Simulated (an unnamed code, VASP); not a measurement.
# Al16H47 (V_H hop (2.5 A)): VASP beside the unnamed code, part 2 of 2

Aim: how closely do two programs agree when they are given the same cell, functional and k mesh? The cell is taken from a series of runs on this material, whose earlier steps may have relaxed, scaled, displaced or heated it; both programs get it as it stands.

VASP 6.6.1 and the unnamed code.

So far. Step 2 (VASP: single point, HSE06): The run ends at a pressure of -2.53 GPa, with forces up to 0.20 eV/Å.

In doubt: a hybrid run on one k-point, which bears on gaps, levels and energies.

**3. The unnamed code: single point, HSE06**

Level of this step: the unnamed code beside VASP: Kohn-Sham DFT, plane waves, HSE06 (unnamed code).

The unnamed code runs on its default PAW (the set named soft_2) files.

The same cell, functional and mesh now go to the unnamed code.

Contents of input.yaml:

```yaml
crystal:
  lattice:
    - [9.02102757, 0.0, 0.0]
    - [0.0, 9.02102757, 0.0]
    - [0.0, 0.0, 9.02102757]
  atoms:
    - { symbol: Al, position: [0.12249931, 0.38081117, 0.86608473] }
    - { symbol: Al, position: [0.1224664, 0.86626901, 0.38063031] }
    - { symbol: Al, position: [0.64342059, 0.38101148, 0.3808058] }
    - { symbol: Al, position: [0.62203223, 0.87930281, 0.87914772] }
    - { symbol: Al, position: [0.37746792, 0.13290533, 0.87877882] }
    - { symbol: Al, position: [0.35937801, 0.60796898, 0.36685877] }
    - { symbol: Al, position: [0.88255281, 0.12511859, 0.37419441] }
    - { symbol: Al, position: [0.86957426, 0.62430502, 0.87882029] }
    - { symbol: Al, position: [0.35944111, 0.36705703, 0.60781127] }
    - { symbol: Al, position: [0.37744057, 0.87893821, 0.13272156] }
    - { symbol: Al, position: [0.88252214, 0.37435063, 0.12488934] }
    - { symbol: Al, position: [0.86959099, 0.87906018, 0.62416057] }
    - { symbol: Al, position: [0.12633654, 0.1139024, 0.62989912] }
    - { symbol: Al, position: [0.12626462, 0.63008836, 0.11371473] }
    - { symbol: Al, position: [0.62600459, 0.13054204, 0.13041669] }
    - { symbol: Al, position: [0.63650312, 0.63056072, 0.63031308] }
    - { symbol: H, position: [0.00262947, -0.00634543, 0.30773119] }
    - { symbol: H, position: [-0.009366, 0.50042622, 0.79613806] }
    - { symbol: H, position: [0.50087123, 0.00776924, 0.80642629] }
    - { symbol: H, position: [0.51866925, 0.51853267, 0.33182515] }
    - { symbol: H, position: [-0.00172637, -0.006143, 0.70171981] }
    - { symbol: H, position: [0.00974254, 0.50010279, 0.18821092] }
    - { symbol: H, position: [0.50149123, 0.00560254, 0.20345193] }
    - { symbol: H, position: [0.46288856, 0.58048673, 0.58032422] }
    - { symbol: H, position: [0.0026522, 0.30789549, -0.00653697] }
    - { symbol: H, position: [-0.00938915, 0.79634815, 0.50025598] }
    - { symbol: H, position: [0.51874935, 0.33204405, 0.51840891] }
    - { symbol: H, position: [0.50082605, 0.80656925, 0.00757455] }
    - { symbol: H, position: [0.00983532, 0.18840649, 0.49989313] }
    - { symbol: H, position: [-0.00178844, 0.70188181, -0.00633997] }
    - { symbol: H, position: [0.5015064, 0.20360434, 0.00547633] }
    - { symbol: H, position: [0.31110372, 0.01008681, 0.0099102] }
    - { symbol: H, position: [0.28281439, 0.46174024, 0.46158834] }
    - { symbol: H, position: [0.80626785, 0.00481289, 0.50027562] }
    - { symbol: H, position: [0.80624222, 0.50035773, 0.00451237] }
    - { symbol: H, position: [0.19374739, -0.02022055, 0.51364393] }
    - { symbol: H, position: [0.19372033, 0.51382639, -0.02037246] }
    - { symbol: H, position: [0.69205082, 0.0036303, 0.00353105] }
    - { symbol: H, position: [0.71320941, 0.50732748, 0.50704466] }
    - { symbol: H, position: [0.25389845, 0.26518567, 0.93672309] }
    - { symbol: H, position: [0.25114594, 0.7317458, 0.45628599] }
    - { symbol: H, position: [0.76093618, 0.25234158, 0.45023618] }
    - { symbol: H, position: [0.74638233, 0.75056193, 0.94524507] }
    - { symbol: H, position: [0.26102909, 0.22237783, 0.54851996] }
    - { symbol: H, position: [0.24809327, 0.76168642, 0.05467139] }
    - { symbol: H, position: [0.75371873, 0.25237235, 0.05956366] }
    - { symbol: H, position: [0.72765305, 0.76620945, 0.54382783] }
    - { symbol: H, position: [0.25120367, 0.45646898, 0.73160676] }
    - { symbol: H, position: [0.25387275, 0.93688203, 0.26499883] }
    - { symbol: H, position: [0.76083922, 0.45042871, 0.25204292] }
    - { symbol: H, position: [0.74643278, 0.94542973, 0.75046292] }
    - { symbol: H, position: [0.24813797, 0.05485154, 0.76151514] }
    - { symbol: H, position: [0.26092689, 0.54868809, 0.22222259] }
    - { symbol: H, position: [0.75370836, 0.05973079, 0.25227727] }
    - { symbol: H, position: [0.72764183, 0.54402516, 0.76594255] }
    - { symbol: H, position: [0.44118849, 0.26502227, 0.75014995] }
    - { symbol: H, position: [0.44115004, 0.75030288, 0.26484859] }
    - { symbol: H, position: [0.95478079, 0.2499843, 0.24978562] }
    - { symbol: H, position: [0.92463644, 0.73884968, 0.73866176] }
    - { symbol: H, position: [0.0598884, 0.25323086, 0.74126896] }
    - { symbol: H, position: [0.05982743, 0.74148405, 0.25303145] }
    - { symbol: H, position: [0.56217665, 0.25900945, 0.258903] }
    - { symbol: H, position: [0.55273239, 0.75269956, 0.75246245] }
total_charge: 1
basis:
  ecutwfc: 420
  xc_grid: 2
hamiltonian:
  xc: hse06
kpoints:
  mp_grid: { grid: [1, 1, 1] }
scf:
  occupations: { method: fixed }
  max_iter: 100
output:
  forces: true
  eigenvalues: true
checkpoint:
  write: "../qp1.top.hse06.run"
  compress: false
  write_wavefunctions: false
  write_every: 100000
```

Run with:

```console
$ dft run input.yaml --threads 4 --pin off --max-ram 7536MiB --backend cpu --events-out ev --progress --plain --runs-dir out
```

Numbers of over 12 decimals in the logs are rounded to 6 here.

The program printed:

```text
exact exchange: scf.exx.singularity resolves to wigner_seitz, which cuts the screened interaction at the faces of the exchange supercell's Wigner-Seitz cell, so that each pair interacts once, at the shortest of its separations (the periodic images that this leaves out come, for a point-like exchange hole, to about 0.020 eV on a filled level). The cut falls within the interaction's reach, and what an exchange supercel [...]
Engine: dft, aarch64-unknown-linux-gnu
Pseudopotentials: kind: paw
Pseudopotential: Al, paw, valence charge 3, recommended cutoff 420 eV (normal), Al.paw
Pseudopotential: H, paw, valence charge 1, recommended cutoff 420 eV (normal), H.paw
Functional definition: HSE06
  parameter a = 0.25
  parameter omega = 0.11/bohr
  exchange = pbe_x - a*pbe_x_sr(omega) + a*exact_x_sr(omega)
  correlation = pbe_c
davidson cushion auto → on  (no smearing: the cushion is to keep the highest requested band from converging to the state above it; pin scf.eigensolver.cushion to override)
Crystal: 63 atoms, lattice volume = 734.122 Å³
Basis set: ecut = 420 eV, 14363 PW (Γ), exchange–correlation on 128×128×128 points (8 copies of the dense FFT grid, shifted against one another)
Bands: 110, of which v1, the nominal top of the filled ones, is band 47 counted from 1 (46 counted from 0)
Symmetry: 1 space group operations
Space group: P1 (ITA 1), of the structure as read, at distance tolerance 9.0e-5 Å
k-points: 1
Non-local potential: Al, projectors of the file, l = 0: 2, l = 1: 2, l = 2: 1
Non-local potential: H, projectors of the file, l = 0: 2, l = 1: 1
PAW form: soft (Blöchl's): semilocal exchange-correlation on the pseudo side does not see the compensation charge
PAW frozen core: Al, regenerated for the run's functional, and the local potential with it (the file was generated under x = pbe(κ = 0.804, μ = 0.219515), c = pbe(β = 0.066725))
PAW one-centre angular grid: Al, 110 points (default); XC on 64 Gauss nodes
PAW one-centre angular grid: H, 110 points (default); XC on 64 Gauss nodes
Initial density: superposition of atomic densities (neutral atoms scaled as one to the charged cell's electrons: chi_scale 0, normalization atom), corrected by the library's trained network
Initial wavefunctions: pseudopotential atomic-orbital guess
Functional: x = pbe(κ = 0.804, μ = 0.219515), c = pbe(β = 0.066725), warm-up for x = pbe(κ = 0.804, μ = 0.219515) + 0.25 (exact − pbe) at short range (hse, ω = 0.207870 Å⁻¹), c = pbe(β = 0.066725); HSE06 as pw.x's `hse` composes it (authors' and Libxc's form: `xc: wpbeh`)
SCF iter   1: F=—  HF=-9346.124036 eV  |F-HF|=—  |Δ(HF+E_count)|=         —  Δρ=3.67e-3  dr2=1.26e-1  ethr=1.77e-3  ⟨swp⟩=9.0  Hψ=659  notcnv=0
preconditioner: auto → none  [insulator: Δε(μ)=3.082 eV  Ē_g=10.735 eV  n_scr=80 (ndim 8)  ℏωp=13.3 eV  f_vac=0.145]
iter 2 solved again at ethr=1.26e-5 eV; its pass at ethr=1.34e-4 eV (dr2=1.19e-2 eV) is discarded
SCF iter   2: F=—  HF=-9346.099812 eV  |F-HF|=—  |Δ(HF+E_count)|=   2.42e-2  Δρ=1.34e-3  dr2=1.16e-2  ethr=1.26e-5  ⟨swp⟩=3.0  Hψ=546  notcnv=0
SCF iter   3: F=—  HF=-9346.098485 eV  |F-HF|=—  |Δ(HF+E_count)|=   1.33e-3  Δρ=2.77e-4  dr2=1.03e-3  ethr=1.23e-5  ⟨swp⟩=4.0  Hψ=302  notcnv=0
SCF iter   4: F=-9346.098435 eV  HF=-9346.098459 eV  |F-HF|=2.40e-5  |Δ(HF+E_count)|=   2.60e-5  Δρ=1.16e-4  dr2=1.45e-4  ethr=1.10e-6  ⟨swp⟩=5.0  Hψ=339  notcnv=0
SCF 1 stopped early in 4 iterations: F = -9346.098435 eV  dr2 = 1.45e-4
  greatest PAW one-centre occupation: 0.398 electrons in one spin orbital (limit 2), on the Al atom at site 15 (counted from 0), in its partial waves of l = 0
Initial density: handed on by an earlier stage of this run
Initial wavefunctions: those handed on with the density
Functional: x = pbe(κ = 0.804, μ = 0.219515) + 0.25 (exact − pbe) at short range (hse, ω = 0.207870 Å⁻¹), c = pbe(β = 0.066725); HSE06 as pw.x's `hse` composes it (authors' and Libxc's form: `xc: wpbeh`)
Exchange kernel: α = 0.2500, screened, ω = 0.2079 Å⁻¹, Wigner–Seitz truncation, v(0) = 851.2681 eV·Å³, q-mesh 1×1×1, nearest image of the exchange supercell L = 9.02 Å, pair-density grid 40×40×40, without the augmentation charges, whose exchange is taken in its separable form (sized by the pseudopotential files, 64×64×64 at the most)
Frozen-core exchange: fock
SCF iter   1: F=—  HF=-9355.040823 eV  |F-HF|=—  |Δ(HF+E_count)|=         —  Δρ=2.06e-3  dr2=3.66e-2  ethr=1.54e-6  ⟨swp⟩=9.0  Hψ=670  notcnv=0
preconditioner: auto → none  [insulator: Δε(μ)=4.136 eV  Ē_g=12.219 eV  n_scr=80 (ndim 8)  ℏωp=13.3 eV  f_vac=0.150]
SCF iter   2: F=—  HF=-9355.024006 eV  |F-HF|=—  |Δ(HF+E_count)|=   1.68e-2  Δρ=8.61e-4  dr2=6.89e-3  ethr=1.54e-6  ⟨swp⟩=4.0  Hψ=454  notcnv=0
SCF iter   3: F=—  HF=-9355.049959 eV  |F-HF|=—  |Δ(HF+E_count)|=   2.60e-2  Δρ=3.49e-4  dr2=1.04e-3  ethr=1.54e-6  ⟨swp⟩=4.0  Hψ=363  notcnv=0
SCF iter   4: F=—  HF=-9355.049624 eV  |F-HF|=—  |Δ(HF+E_count)|=   3.35e-4  Δρ=5.18e-5  dr2=4.51e-5  ethr=9.71e-7  ⟨swp⟩=3.0  Hψ=285  notcnv=0
SCF iter   5: F=—  HF=-9355.049854 eV  |F-HF|=—  |Δ(HF+E_count)|=   2.30e-4  Δρ=3.77e-5  dr2=1.47e-5  ethr=1.68e-8  ⟨swp⟩=6.0  Hψ=410  notcnv=0
SCF iter   6: F=-9355.049851 eV  HF=-9355.049852 eV  |F-HF|=3.09e-7  |Δ(HF+E_count)|=   2.59e-6  Δρ=4.07e-6  dr2=1.21e-6  ethr=1.45e-8  ⟨swp⟩=4.0  Hψ=299  notcnv=0
SCF 2 stopped early in 6 iterations: F = -9355.049851 eV  dr2 = 1.21e-6
  Residual-converged pass: ⟨swp⟩=3.0  Hψ=226  notcnv=0  max |occ|·‖R‖ = 5.8e-6 eV (tolerance 6.7e-6 eV)  dr2=1.22e-6  dr2_onsite=9.29e-9  max |Δocc| = 0.0e0
  greatest PAW one-centre occupation: 0.395 electrons in one spin orbital (limit 2), on the Al atom at site 15 (counted from 0), in its partial waves of l = 0
hybrid outer 1: dexx = +2.985e-2 eV, tail = 6.34e-6 eV
Exchange kernel: α = 0.2500, screened, ω = 0.2079 Å⁻¹, Wigner–Seitz truncation, v(0) = 851.2681 eV·Å³, q-mesh 1×1×1, nearest image of the exchange supercell L = 9.02 Å, pair-density grid 40×40×40, without the augmentation charges, whose exchange is taken in its separable form (sized by the pseudopotential files, 64×64×64 at the most)
Frozen-core exchange: fock
SCF iter   1: F=—  HF=-9355.049887 eV  |F-HF|=—  |Δ(HF+E_count)|=         —  Δρ=1.05e-5  dr2=7.71e-7  ethr=3.37e-8  ⟨swp⟩=6.0  Hψ=262  notcnv=0
preconditioner: auto → none  [insulator: Δε(μ)=4.133 eV  Ē_g=12.227 eV  n_scr=80 (ndim 8)  ℏωp=13.3 eV  f_vac=0.153]
SCF iter   2: F=—  HF=-9355.049887 eV  |F-HF|=—  |Δ(HF+E_count)|=   2.57e-7  Δρ=3.58e-6  dr2=6.18e-8  ethr=7.37e-10  ⟨swp⟩=5.0  Hψ=343  notcnv=0
SCF iter   3: F=-9355.049887 eV  HF=-9355.049887 eV  |F-HF|=1.25e-8  |Δ(HF+E_count)|=   2.05e-7  Δρ=1.27e-6  dr2=1.58e-8  ethr=3.48e-11  ⟨swp⟩=5.0  Hψ=360  notcnv=0  defer=5
SCF 3 converged in 3 iterations: F = -9355.049887 eV  dr2 = 1.58e-8
  Residual-converged pass: ⟨swp⟩=2.0  Hψ=178  notcnv=0  max |occ|·‖R‖ = 1.9e-6 eV (tolerance 2.5e-6 eV)  dr2=1.59e-8  dr2_onsite=8.99e-10  max |Δocc| = 0.0e0
hybrid outer 2: dexx = +2.386e-7 eV, tail = 3.37e-8 eV, Δε = 5.11e-4 eV (about 3.81e-5 eV left of the loop's levels), ΔF = 5.64e-4 eV/Å (tail 1.25e-4)
hybrid SCF converged: 2 outer / 9 inner (+4 warm-up), last move |dexx| = 2.39e-7 eV, tail = 3.37e-8 eV
Stability not checked: this state was not tested for a lower state beside it, because the functional holds exact exchange (a hybrid, or Hartree-Fock), whose exchange loop this test does not read (fock_operator; see scf.lower_state_search)
Free energy (F): -9355.049887 eV
Frozen-core exchange: fock
Harris-Foulkes:  -9355.049887 eV  (|F-HF|=1.25e-8)
Internal energy: -9355.049887 eV  (E = F + TS)
E sigma→0 (E₀):  -9355.049887 eV
Fermi energy:    -0.927693 eV
--- Per-component energies (eV) ---
  E_band       = -478.454827
  E_kinetic    = 1044.137969
  E_local      = -1612.508482  (includes V_loc(G=0)·N_el)
  E_nonlocal   = 214.800004
  E_hartree    = 535.354432
  E_xc         = -866.122636
  E_vxc        = -822.995838  (∫ρ·V_xc dr)
  E_exx        = -146.377466  (= α·E_x^exact, valence–valence)
  E_paw        = -7556.027137  (= ΣΔE_a)
  E_vpaw       = -79.780729  (= ΣTr[D̂ρ^β])
  E_aug_tail   = -0.060821  (compensation charges beyond the density's cutoff)
  E_ewald      = -967.528182
  E_core_change = -0.717569  (= ΣΔE_core)
  E_smearing   = -0.000000  (= −TS)
  E_closure    = 0.000001  (closes the sum)
  E_deformation_potential = 7.411667  (in the stress; not in F)
  Σ components = -9355.049887   (vs F -9355.049887, Δ=0.00e0)
--- Forces (eV/Å), atoms counted from 1 ---
  atom   1  Al    -0.01742929    -0.02040611     0.03355426
  atom   2  Al    -0.01677293     0.03321240    -0.02027800
  atom   3  Al     0.01417902     0.02667596     0.02649349
  atom   4  Al     0.01351025     0.01495409     0.01497427
  atom   5  Al    -0.01574813    -0.00683378     0.03256854
  atom   6  Al    -0.05936193    -0.06481204    -0.12149384
  atom   7  Al     0.00213986    -0.00361608    -0.00041569
  atom   8  Al     0.01338905     0.01238714     0.03853384
  atom   9  Al    -0.06025224    -0.12206673    -0.06440977
  atom  10  Al    -0.01592277     0.03226413    -0.00682485
  atom  11  Al     0.00262956    -0.00018559    -0.00306821
  atom  12  Al     0.01371498     0.03775321     0.01200896
  atom  13  Al    -0.00035117    -0.00753926    -0.00291262
  atom  14  Al     0.00000338    -0.00283860    -0.00706088
  atom  15  Al     0.02009026    -0.01068972    -0.01087864
  atom  16  Al     0.05575655    -0.00397030    -0.00296204
  atom  17  H      0.00095026     0.00380708     0.07681905
  atom  18  H      0.00479690     0.00192051     0.09059959
  atom  19  H     -0.00824387    -0.00521498     0.08767937
  atom  20  H     -0.07336599     0.00460739     0.02728632
  atom  21  H     -0.00317771     0.00503657    -0.07953693
  atom  22  H     -0.00423419     0.00226209    -0.08850395
  atom  23  H      0.00095720    -0.00849313    -0.07568600
  atom  24  H      0.16524592     0.06984303     0.06922585
[...]
atom  56  H     -0.05786459     0.02009217    -0.02636430
  atom  57  H     -0.05801467    -0.02642857     0.01983943
  atom  58  H     -0.08121306    -0.00200780    -0.00214880
  atom  59  H     -0.07406940     0.01215085     0.01202871
  atom  60  H      0.07862686     0.00030445     0.01254396
  atom  61  H      0.07857944     0.01220196     0.00032263
  atom  62  H      0.06877282     0.01328753     0.01298572
  atom  63  H      0.07881721    -0.00606638    -0.00580303
  max |Σ_I F_I| component: 3.45e-5 eV/Å
--- Band table (eV) ---
  k-point 0: bands = [... 43 lower, -2.2297, -2.1557, -1.3463, -0.9277, 3.2054, 3.2656, 3.3083, 3.3390, ... 59 higher]
```

Elapsed: 18 s, on 4 threads of Arm Neoverse V2, shared host.

The column dr2 measures how far the density is from self-consistency, as an energy; F and HF (Harris–Foulkes) agree once it is small.

**4. Comparison**

Known differences besides the potentials themselves: exact exchange at q = 0 is treated differently, which shows on coarse meshes; VASP keeps PBE cores, the unnamed code makes them for the functional; fixed occupations in the unnamed code, narrow Gaussian smearing in VASP; the cutoff is 420 eV in the unnamed code and 400 eV in VASP (PREC = Accurate, projectors in real space); VASP takes a coarser grid for exact exchange (PRECFOCK = Fast). Total energies have different zeros and are not compared.

The two programs side by side:

| quantity | unnamed code | VASP | difference |
| --- | --- | --- | --- |
| gap on the k mesh (eV) | 4.133 | 4.097 | +0.036 |

Forces on 10 of the 63 atoms, those with the largest forces and the largest differences (eV/Å; atoms numbered as in POSCAR):

```csv
atom,"unnamed code x, y, z","VASP x, y, z"
Al6,"-0.059, -0.065, -0.121","-0.069, -0.063, -0.124"
Al9,"-0.060, -0.122, -0.064","-0.070, -0.125, -0.062"
H17,"0.001, 0.004, 0.077","-0.023, 0.041, 0.036"
H24,"0.165, 0.070, 0.069","0.188, 0.056, 0.055"
H25,"0.001, 0.077, 0.004","-0.023, 0.036, 0.041"
H32,"0.063, 0.004, 0.004","0.021, -0.030, -0.031"
H44,"0.011, 0.057, 0.081","0.043, 0.094, 0.070"
H47,"-0.042, -0.083, 0.095","-0.022, -0.084, 0.061"
H53,"0.010, 0.081, 0.057","0.044, 0.071, 0.093"
H55,"-0.042, 0.095, -0.083","-0.022, 0.061, -0.082"
```

The forces differ by 23 meV/Å r.m.s., which is 43.9 % of the r.m.s. force of 0.051 eV/Å (both taken over all components). A gap on the mesh is an upper bound, since the band edges may lie between its points. The cell carries a charge of +1 e against a uniform background, so its pressure also hangs on how the neutralising background is counted, and in a defect's cell a gap may be the spacing between its levels.

**5. Results**

```json
{
 "r.m.s. force difference (single point, HSE06)": "23 meV/Å"
}
```

What this shows: The r.m.s. force difference is 23 meV/Å (single point, HSE06), beyond the 12 meV/Å picked in this series as the mark of a large difference. What causes the difference of the single point, HSE06 pair stays open here. How closely two codes agree says nothing of how well the functional describes the real material.

[Lines on the potential files, build, host, timing and source positions are cut from VASP's logs without a mark.]

[Logs are printed without paths, hosts, clocks, repeated set-up lines and the standing remarks that a program may print on its own settings, such as how far it seeks lower states.]

[Hosts, paths, dates, database ids (printed as entryN), source tags and the programs' standing remarks are cut or masked in the printed files.]

[VASP runs that did not converge can be left out without a line of their own.]
